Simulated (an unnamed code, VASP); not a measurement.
# Cross-check of GaSb between VASP and the unnamed code, part 2 of 2

One calculation is typed for both programs; each brings its own data sets. How far apart do they land? Of the first pair: The cell is taken from a series of runs on this material, whose earlier steps may have relaxed, scaled, displaced or heated it; both programs get it as it stands.

VASP 6.6.1 and the unnamed code.

So far: Set-up; the unnamed code: relaxation of cell and atoms, PBEsol, pair 1; VASP: relaxation of cell and atoms, PBEsol, pair 1; Differences.

## Step 5: unnamed code: relaxation of cell and atoms, PBEsol, pair 2

Level of this step: the unnamed code beside VASP: Kohn-Sham DFT, plane waves, PBEsol (unnamed code).

The relaxed volume is the usual yardstick between codes: in a stiff, nearly cubic crystal its relative difference is about their pressure difference at one cell divided by the bulk modulus. Its start cell is another than that of the pair before, and may be another structure of the material.

The two relaxations start from unlike cells of this crystal, so only their ends are compared.

input.yaml

```yaml
crystal:
  lattice:
    - [-2.753434, 2.753434, 1.590707]
    - [2.753434, -2.753434, 1.590707]
    - [2.753434, 2.753434, -1.590707]
  atoms:
    - { symbol: Ga, position: [0.25, 0.75, 0.5] }
    - { symbol: Sb, position: [0.0, 0.0, 0.0] }
kpoints:
  mp_grid: { grid: [18, 18, 18] }
hamiltonian:
  xc: pbesol
scf:
  occupations: { method: gaussian, width: 0.1 }
output:
  forces: true
  stress: true
  eigenvalues: true
relax:
  adjacent_minimum: "off"
  f_tol: 0.005
  max_steps: 80
  cell: { stress_tol: 0.05 }
```

The run is started by

```sh
$ dft run input.yaml --threads 8 --pin off --max-ram 14336MiB --backend cpu --events-out ev --progress --plain --runs-dir out
```

Numbers of over 12 decimals in the logs are rounded to 6 here.

Output:

```text
[...]
Crystal: 2 atoms, lattice volume = 48.239 Å³
Basis set: ecut = 420 eV, 941 PW (Γ), exchange–correlation on 60×60×60 points (8 copies of the dense FFT grid, shifted against one another)
Bands: 18, of which v1, the nominal top of the filled ones, is band 14 counted from 1 (13 counted from 0)
Symmetry: 8 space group operations
[...]
k-points: 480 of 5832 (time reversal used)
[...]
k-point 479: bands = [... 10 lower, 1.0136, 4.4624, 5.2857, 5.2857, 14.5696, 16.0677, 21.3034, 21.3034]
--- Relaxed structure (5 steps of the walk, 5 accepted, 1 SCFs on fresh bases) ---
[...]
cell:  # Å, volume = 45.6938 Å³
    - [-2.724614, 2.724614, 1.538820]
    - [2.724614, -2.724614, 1.538820]
    - [2.724614, 2.724614, -1.538820]
  atoms:
    - { symbol: Ga, position: [0.25, 0.750000, 0.500000] }
    - { symbol: Sb, position: [0, 0, 0] }
[key lines of the parts left out:]
SCF converged after 6 iterations
Free energy (F): -10151.264208 eV
Fermi energy:    10.624955 eV
P = ⅓ Tr σ = 0.0040 GPa (0.040 kbar)
```

It took 18 s on 8 threads of AMD EPYC 9R14 (Zen 4), shared host; peak memory 0.97 GiB.

## Step 6: VASP: relaxation of cell and atoms, PBEsol, pair 2

Its own start cell and the same functional, mesh and smearing now go to VASP, with its own data sets.

INCAR

```
SYSTEM = GaSb
PREC = Accurate
ENCUT = 500
EDIFF = 1E-07
NELM = 120
ISMEAR = 0
SIGMA = 0.1
LREAL = .FALSE.
ALGO = Normal
GGA = PS
NBANDS = 15
LORBIT = 11
LWAVE = .FALSE.
LCHARG = .FALSE.
ISIF = 3
IBRION = 2
NSW = 80
EDIFFG = -0.005
LASPH = .TRUE.
GGA_COMPAT = .FALSE.
NELMIN = 4
KPAR = 2
```

POSCAR

```
GaSb
1.0
   -2.7265405824      2.7265405824      1.5398794985
    2.7265405824     -2.7265405824      1.5398794985
    2.7265405824      2.7265405824     -1.5398794985
Ga Sb
1 1
Direct
    0.2500001572      0.7500001572      0.5000000000
    0.0000000000      0.0000000000      0.0000000000
```

KPOINTS

```
Automatic mesh
0
Gamma
18 18 18
0 0 0
```

PAW data sets: Ga_d and Sb (PBE family, release 64).

The run is started by

```sh
$ mpirun -np 2 vasp_std
```

Output:

```text
[banner, memory and clock lines left out]
running    2 mpi-ranks, on    1 nodes
[...]
[... a notice as in an earlier step ...]

 LDA part: xc-table for (Slater+PW92), standard interpolation
 POSCAR, INCAR and KPOINTS ok, starting setup
[...]
entering main loop
       N       E                     dE             d eps       ncg     rms          rms(c)
DAV:   1     0.803982846594E+02    0.80398E+02   -0.82183E+03 14400   0.157E+03
DAV:   2    -0.219128749483E+01   -0.82590E+02   -0.80038E+02 16745   0.321E+02
DAV:   3    -0.783292090406E+01   -0.56416E+01   -0.56108E+01 17256   0.651E+01
DAV:   4    -0.792807245370E+01   -0.95152E-01   -0.95125E-01 18006   0.938E+00
[...]
DAV:  11    -0.788991196003E+01    0.24778E-06   -0.10869E-06 19155   0.114E-02    0.167E-03
DAV:  12    -0.788991182070E+01    0.13933E-06   -0.54357E-08 11820   0.176E-03    0.389E-04
DAV:  13    -0.788991178766E+01    0.33039E-07   -0.10531E-08  9510   0.101E-03
   1 F= -.78899118E+01 E0= -.78878961E+01  d E =-.788991E+01
[...]
N       E                     dE             d eps       ncg     rms          rms(c)
DAV:   1    -0.788999054947E+01   -0.78729E-04   -0.10150E-03 18257   0.513E-01    0.504E-02
DAV:   2    -0.788993040371E+01    0.60146E-04   -0.10933E-04 18005   0.190E-01    0.229E-02
DAV:   3    -0.788991577607E+01    0.14628E-04   -0.16067E-05 18467   0.632E-02    0.515E-03
DAV:   4    -0.788991440915E+01    0.13669E-05   -0.13585E-06 19066   0.149E-02    0.176E-03
DAV:   5    -0.788991425357E+01    0.15558E-06   -0.10599E-07 10890   0.433E-03    0.514E-04
DAV:   6    -0.788991424809E+01    0.54824E-08   -0.17575E-08  7942   0.194E-03
   2 F= -.78899142E+01 E0= -.78879001E+01  d E =-.246043E-05
 trial-energy change:   -0.000002  1 .order   -0.000003   -0.000007    0.000002
 step:   0.8002(harm=  0.8002)  dis= 0.00000  next Energy=    -7.889915 (dE=-0.279E-05)
 reached required accuracy - stopping structural energy minimisation
```

Hardware: 2 MPI ranks of AMD EPYC 9R45 (Zen 5), shared host.

OUTCAR, selected parts (step 6):

```text
  Total        0.0028169      0.0028169      0.0017988      0.0000000      0.0000000      0.0000000
  in kB        0.0986316      0.0986316      0.0629824      0.0000000      0.0000000      0.0000000
  external PRESSURE =       0.0867485 kB  Pullay stress =       0.0000000 kB

 POSITION                                       TOTAL-FORCE (eV/Angst)
 -----------------------------------------------------------------------------------
      2.72592      0.00000      0.76974         0.000000      0.000000     -0.000000
      2.72592      2.72592      1.53949        -0.000000     -0.000000      0.000000
 -----------------------------------------------------------------------------------
    total drift:                                0.000000     -0.000000     -0.000163

  FREE ENERGIE OF THE ION-ELECTRON SYSTEM (eV)
  ---------------------------------------------------
  free  energy   TOTEN  =        -7.8899142481 eV

  energy  without entropy=       -7.8858860159  energy(sigma->0) =       -7.88790013

[... 2 parts as in an earlier step ...]

[... 2 further parts left out ...]
[key lines of the parts left out:]
E-fermi :   7.0421
```

## Step 7: Differences

What differs besides the data sets and the points named for the pairs above, as far as they apply: the data sets hold 28 valence electrons in the unnamed code (on its default PAW (the set named soft_2) files) and 18 in VASP. Total energies have different zeros and are not compared.

The two programs side by side:

```tsv
quantity	unnamed code	VASP	difference
volume (Å³)	45.69	45.76	-0.14 %
edge a after relaxation, in the typed setting (Å)	4.149	4.151	-0.05 %
```

## Step 8: Results

| Quantity | Value |
| --- | --- |
| difference in volume (relaxation of cell and atoms, PBEsol, pair 1) | -0.18 % |
| difference in volume (relaxation of cell and atoms, PBEsol, pair 2) | -0.14 % |

In words: The difference in volume is -0.18 % (relaxation of cell and atoms, PBEsol, pair 1), within the 1.2 % picked in this series as the mark of a large difference, as far as the stopping tolerances let one tell. The data sets hold unlike numbers of valence electrons (28 in the unnamed code and 18 in VASP), so part of the differences may come from the potentials. Such differences can come from data sets, numerical settings and the points named under the comparisons, not from the functional's error against experiment.

[Lines on the potential files, build, host, timing and source positions are cut from VASP's logs without a mark.]

[Logs are printed without paths, hosts, clocks, repeated set-up lines and the standing remarks that a program may print on its own settings, such as how far it seeks lower states.]

[Hosts, paths, dates, database ids (printed as entryN), source tags and the programs' standing remarks are cut or masked in the printed files.]

[VASP runs that did not converge can be left out without a line of their own.]
